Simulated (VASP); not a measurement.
# NaMgF3 (Neighborite) (Pm-3m) in VASP: notebook, part 2 of 2

VASP 6.6.1. The steps go on from the part before.

## (3) Single point, PBEsol

The input, INCAR:

```
ALGO     = Normal         # electronic algorithm
EDIFF    = 1E-6           # SCF threshold, eV
ENCUT    = 520            # plane-wave cutoff, eV
GGA      = PS             # functional
ISIF     = 2              # what is computed and relaxed
ISMEAR   = 0              # smearing method
LASPH    = T              # aspherical terms in the spheres
LCHARG   = F              # write CHGCAR
LREAL    = F              # projectors in reciprocal space
LWAVE    = F              # write WAVECAR
NBANDS   = 23             # bands
NELM     = 100            # most SCF steps
PREC     = Accurate       # precision mode
SIGMA    = 0.01           # smearing width, eV
```

The input, KPOINTS:

```
k-points
0
Gamma
  4 4 4
```

The input, POSCAR:

```
NaMgF3
1.0
    3.8760000000      0.0000000000      0.0000000000
    0.0000000000      3.8760000000      0.0000000000
    0.0000000000      0.0000000000      3.8760000000
Na Mg F
1 1 3
Direct
    0.0000000000      0.0000000000      0.0000000000
    0.5000000000      0.5000000000      0.5000000000
    0.5000000000      0.5000000000      0.0000000000
    0.0000000000      0.5000000000      0.5000000000
    0.5000000000      0.0050000000      0.5000000000
```

Potentials or basis: VASP PAW PBE potentials, release 64 (Na_pv, Mg, F).

The run is started by

```bash
$ cat potpaw_PBE.64/Na_pv/POTCAR potpaw_PBE.64/Mg/POTCAR potpaw_PBE.64/F/POTCAR > POTCAR
$ mpirun -np 1 vasp_std > vasp.out
```

OUTCAR:

```text
EDIFF = 1E-6
   ENCUT = 520
   GGA = PS
   ISIF = 2
   ISMEAR = 0
   LASPH = T
   LREAL = F
   NELM = 100
   PREC = Accurate

 ion  position               nearest neighbor table
   1  0.000  0.000  0.000-
   2  0.500  0.500  0.500-   5 1.92   4 1.94   3 1.94   3 1.94   4 1.94   5 1.96
   3  0.500  0.500  0.000-   2 1.94   2 1.94
   4  0.000  0.500  0.500-   2 1.94   2 1.94
   5  0.500  0.005  0.500-   2 1.92   2 1.96

  LATTYP: Found a simple cubic cell.
 ALAT       =     3.8760000000

  Lattice vectors:

 A1 = (   3.8760000000,   0.0000000000,   0.0000000000)
 A2 = (   0.0000000000,   3.8760000000,   0.0000000000)
 A3 = (   0.0000000000,   0.0000000000,   3.8760000000)

Analysis of symmetry for initial positions (statically):
=====================================================================
 Subroutine PRICEL returns:
 Original cell was already a primitive cell.

 Routine SETGRP: Setting up the symmetry group for a
 simple cubic supercell.

[... 164 lines left out ...]

  energy without entropy =      -25.00876631  energy(sigma->0) =      -25.00876631

 E-fermi :  -1.3898     XC(G=0):  -9.6295

 val. band max:       -1.4416015411   @ k =   0.5000   0.5000   0.5000
 cond. band min:       4.6418758405   @ k =   0.0000   0.0000   0.0000
 fundamental gap:      6.0834773816
 Fermi energy:        -1.3898168091

 k-point     1 :       0.0000    0.0000    0.0000
  band No.  band energies     occupation
      1     -21.7916      2.00000
      2     -21.4000      2.00000
      3     -21.4000      2.00000
      4     -21.4000      2.00000
      5     -20.9116      2.00000
      6     -20.9114      2.00000
[... 457 lines left out ...]
     22      11.9918      0.00000
     23      14.9436      0.00000

------------------------ aborting loop because EDIFF is reached ----------------------------------------

  FORCE on cell =-STRESS in cart. coord.  units (eV):
  Direction    XX          YY          ZZ          XY          YZ          ZX
  --------------------------------------------------------------------------------------
  -------------------------------------------------------------------------------------
  Total        0.4738472      0.4979841      0.4738472      0.0000000      0.0000000      0.0000000
  in kB       13.0375995     13.7017108     13.0375995      0.0000000      0.0000000      0.0000000
  external PRESSURE =      13.2589699 kB  Pullay stress =       0.0000000 kB

 VOLUME and BASIS-vectors are now :
 -----------------------------------------------------------------------------
  energy-cutoff  :      520.00
  volume of cell :       58.23
      direct lattice vectors                 reciprocal lattice vectors
     3.876000000  0.000000000  0.000000000     0.257997936  0.000000000  0.000000000
     0.000000000  3.876000000  0.000000000     0.000000000  0.257997936  0.000000000
     0.000000000  0.000000000  3.876000000     0.000000000  0.000000000  0.257997936

 POSITION                                       TOTAL-FORCE (eV/Angst)
 -----------------------------------------------------------------------------------
      0.00000      0.00000      0.00000        -0.000000      0.008274      0.000000
      1.93800      1.93800      1.93800        -0.000000      0.201660      0.000000
      1.93800      1.93800      0.00000        -0.000000      0.047791      0.000000
      0.00000      1.93800      1.93800        -0.000000      0.047791      0.000000
      1.93800      0.01938      1.93800         0.000000     -0.305515     -0.000000
 -----------------------------------------------------------------------------------
    total drift:                                0.000000      0.000089      0.000001

  FREE ENERGIE OF THE ION-ELECTRON SYSTEM (eV)
  ---------------------------------------------------
  free  energy   TOTEN  =       -25.0087663054 eV

  energy  without entropy=      -25.0087663054  energy(sigma->0) =      -25.00876631
```

OSZICAR:

```text
N       E                     dE             d eps       ncg     rms          rms(c)
DAV:   1     0.264770007909E+03    0.26477E+03   -0.15904E+04   866   0.143E+03
DAV:   2    -0.827505782271E+01   -0.27305E+03   -0.25600E+03   957   0.406E+02
DAV:   3    -0.266560491915E+02   -0.18381E+02   -0.18311E+02  1003   0.101E+02
DAV:   4    -0.269003202368E+02   -0.24427E+00   -0.24421E+00   898   0.129E+01
DAV:   5    -0.269044872327E+02   -0.41670E-02   -0.41667E-02  1003   0.161E+00    0.792E+00
DAV:   6    -0.250709398297E+02    0.18335E+01   -0.54365E+00   961   0.169E+01    0.258E+00
DAV:   7    -0.250285889063E+02    0.42351E-01   -0.62332E-02   919   0.236E+00    0.162E+00
DAV:   8    -0.250084045835E+02    0.20184E-01   -0.45824E-02  1001   0.388E+00    0.238E-01
DAV:   9    -0.250092353552E+02   -0.83077E-03   -0.11101E-02  1010   0.895E-01    0.184E-01
DAV:  10    -0.250087698572E+02    0.46550E-03   -0.20664E-03   877   0.364E-01    0.138E-02
DAV:  11    -0.250087656626E+02    0.41947E-05   -0.53127E-05  1003   0.186E-01    0.570E-03
DAV:  12    -0.250087663054E+02   -0.64282E-06   -0.45092E-06  1004   0.356E-02
   1 F= -.25008766E+02 E0= -.25008766E+02  d E =-.594734E-15
```

It took 9.7 s on 1 thread of Intel Xeon 6975P-C (Granite Rapids), shared host; peak memory 0.17 GiB.

Results:

```
Free energy            : -25.0088 eV
Pressure               : 1.3 GPa
Largest force          : 0.306 eV/Å
Band gap on the k mesh : 6.08 eV, indirect (least direct gap 6.55 eV)
```

Forces in eV/Å, atoms in the order of the input:
```
Na   0.000  0.008  0.000
Mg   0.000  0.202  0.000
F    0.000  0.048  0.000
F    0.000  0.048  0.000
F    0.000 -0.306  0.000
```

Levels at points of the mesh, in eV from the valence-band top:
```csv
k point,band 12,band 13,band 14,band 15,band 16,band 17,band 18,band 19
"(0.00, 0.00, 0.00)",-0.70,-0.46,-0.46,-0.46,6.08,13.57,13.57,13.85
"(0.50, 0.00, 0.00)",-1.13,-0.92,-0.55,-0.55,9.14,9.53,15.08,15.10
"(0.00, 0.50, 0.00)",-1.13,-0.92,-0.55,-0.55,9.14,9.54,15.10,15.10
"(0.50, 0.50, 0.00)",-1.23,-1.12,-1.12,-0.01,10.78,11.34,11.34,13.49
"(0.50, 0.00, 0.50)",-1.23,-1.11,-1.11,-0.01,10.78,11.34,11.34,13.48
"(0.50, 0.50, 0.50)",-1.22,0.00,0.00,0.00,10.51,13.07,13.07,13.07
```

Caveat: the PAW data sets were made with another functional, which shifts forces and pressure a little; the cell was measured hot, at 1273 K. A k mesh can miss the band edges.

## (4) Single point, PBEsol

The input, INCAR:

```
SYSTEM = NaMgF3
PREC     = Accurate       ! precision mode
ENCUT    = 520            ! plane-wave cutoff, eV
EDIFF    = 1E-6           ! SCF threshold, eV
ISMEAR   = 0              ! smearing method
SIGMA    = 0.01           ! smearing width, eV
LREAL    = .False.        ! projectors in reciprocal space
LASPH    = .True.         ! aspherical terms in the spheres
NELM     = 100            ! most SCF steps
ALGO     = Normal         ! electronic algorithm
ISIF     = 2              ! what is computed and relaxed
LWAVE    = .False.        ! write WAVECAR
LCHARG   = .False.        ! write CHGCAR
GGA      = PS             ! functional
NBANDS   = 23             ! bands
```

The input, KPOINTS:

```
regular mesh
0
Gamma
  4 4 4
  0 0 0
```

Changes to POSCAR since step 3:

```diff
@@ -12,2 +12,2 @@
     0.0000000000      0.5000000000      0.5000000000
-    0.5000000000      0.0050000000      0.5000000000
+    0.5000000000      0.0100000000      0.5000000000
```

The run is started by

```bash
$ cat potpaw_PBE.64/Na_pv/POTCAR potpaw_PBE.64/Mg/POTCAR potpaw_PBE.64/F/POTCAR > POTCAR
$ mpirun -np 1 vasp_std > vasp.out
```

Run time: 9.2 s. Hardware: 1 thread of Intel Xeon 6975P-C (Granite Rapids), shared host; peak memory 0.17 GiB.

The run converged. Its results:

| Quantity | Value |
| --- | --- |
| Free energy | -24.9999 eV |
| Pressure | 1.4 GPa |
| Largest force | 0.614 eV/Å |
| Band gap on the k mesh | 6.08 eV, indirect (least direct gap 6.54 eV) |

Forces in eV/Å, atoms in the order of the input:
```
Na   0.000  0.017  0.000
Mg   0.000  0.407  0.000
F    0.000  0.096  0.000
F    0.000  0.096  0.000
F    0.000 -0.614  0.000
```

Stress tensor (GPa, compression positive):
```
1.32 0.00 0.00
0.00 1.58 0.00
0.00 0.00 1.32
```

Levels at points of the mesh, in eV from the valence-band top:
```
           k point  band 11  band 12  band 13  band 14  band 15  band 16  band 17  band 18  band 19  band 20
(0.00, 0.00, 0.00)    -0.70    -0.70    -0.46    -0.46    -0.46     6.08    13.57    13.57    13.84    15.78
(0.50, 0.00, 0.00)    -1.14    -1.13    -0.92    -0.55    -0.55     9.14     9.53    15.05    15.10    15.20
(0.00, 0.50, 0.00)    -1.13    -1.13    -0.92    -0.55    -0.55     9.13     9.54    15.09    15.09    15.16
(0.50, 0.50, 0.00)    -1.31    -1.23    -1.12    -1.12    -0.01    10.77    11.33    11.35    13.48    15.49
(0.50, 0.00, 0.50)    -1.33    -1.23    -1.10    -1.10    -0.01    10.78    11.33    11.33    13.47    15.49
(0.50, 0.50, 0.50)    -1.22    -1.22     0.00     0.00     0.00    10.51    13.04    13.04    13.06    13.42
```

Caveat: the PAW data sets were made with another functional, which shifts forces and pressure a little; the cell was measured hot, at 1273 K. A hybrid or GW would open this gap; PBEsol tends to underestimate it.

## (5) Single point, PBEsol

The input, INCAR:

```
ALGO     = Normal         # electronic algorithm
EDIFF    = 1E-6           # SCF threshold, eV
ENCUT    = 520            # plane-wave cutoff, eV
GGA      = PS             # functional
ISIF     = 2              # what is computed and relaxed
ISMEAR   = 0              # smearing method
LASPH    = True           # aspherical terms in the spheres
LCHARG   = True           # write CHGCAR
LELF     = True           # ELF
LREAL    = False          # projectors in reciprocal space
LVHAR    = True         
LWAVE    = False          # write WAVECAR
NBANDS   = 23             # bands
NELM     = 100            # most SCF steps
PREC     = Accurate       # precision mode
SIGMA    = 0.01           # smearing width, eV
```

The input, KPOINTS:

```
k-points
0
Gamma
  4 4 4
```

Changes to POSCAR since step 4:

```diff
@@ -12,2 +12,2 @@
     0.0000000000      0.5000000000      0.5000000000
-    0.5000000000      0.0100000000      0.5000000000
+    0.5000000000      0.0150000000      0.5000000000
```

The run is started by

```bash
$ cat potpaw_PBE.64/Na_pv/POTCAR potpaw_PBE.64/Mg/POTCAR potpaw_PBE.64/F/POTCAR > POTCAR
$ mpirun -np 1 vasp_std > vasp.out
```

Wall time 10 s (1 thread of Intel Xeon 6975P-C (Granite Rapids), shared host); peak memory 0.17 GiB.

Results (log left out):

| Item | Value |
| --- | --- |
| Free energy | -24.9849 eV |
| Pressure | 1.5 GPa |
| Largest force | 0.929 eV/Å |
| Band gap on the k mesh | 6.08 eV, indirect (least direct gap 6.54 eV) |

Forces on the atoms (eV/Å):
```
Na   0.000  0.025  0.000
Mg   0.000  0.618  0.000
F    0.000  0.143  0.000
F    0.000  0.143  0.000
F    0.000 -0.929  0.000
```

Stress tensor (GPa, compression positive):
```
1.35 0.00 0.00
0.00 1.93 0.00
0.00 0.00 1.35
```

Levels at points of the mesh, in eV from the valence-band top:
| k point | band 13 | band 14 | band 15 | band 16 | band 17 | band 18 |
| --- | --- | --- | --- | --- | --- | --- |
| (0.00, 0.00, 0.00) | -0.47 | -0.46 | -0.46 | 6.08 | 13.57 | 13.57 |
| (0.50, 0.00, 0.00) | -0.91 | -0.55 | -0.55 | 9.13 | 9.53 | 15.02 |
| (0.00, 0.50, 0.00) | -0.92 | -0.55 | -0.55 | 9.13 | 9.54 | 15.08 |
| (0.50, 0.50, 0.00) | -1.12 | -1.12 | -0.01 | 10.76 | 11.32 | 11.35 |
| (0.50, 0.00, 0.50) | -1.09 | -1.09 | -0.01 | 10.78 | 11.33 | 11.33 |
| (0.50, 0.50, 0.50) | 0.00 | 0.00 | 0.00 | 10.51 | 13.01 | 13.01 |

Caveat: the PAW data sets were made with another functional, which shifts forces and pressure a little; the cell was measured hot, at 1273 K. A k mesh can miss the band edges.
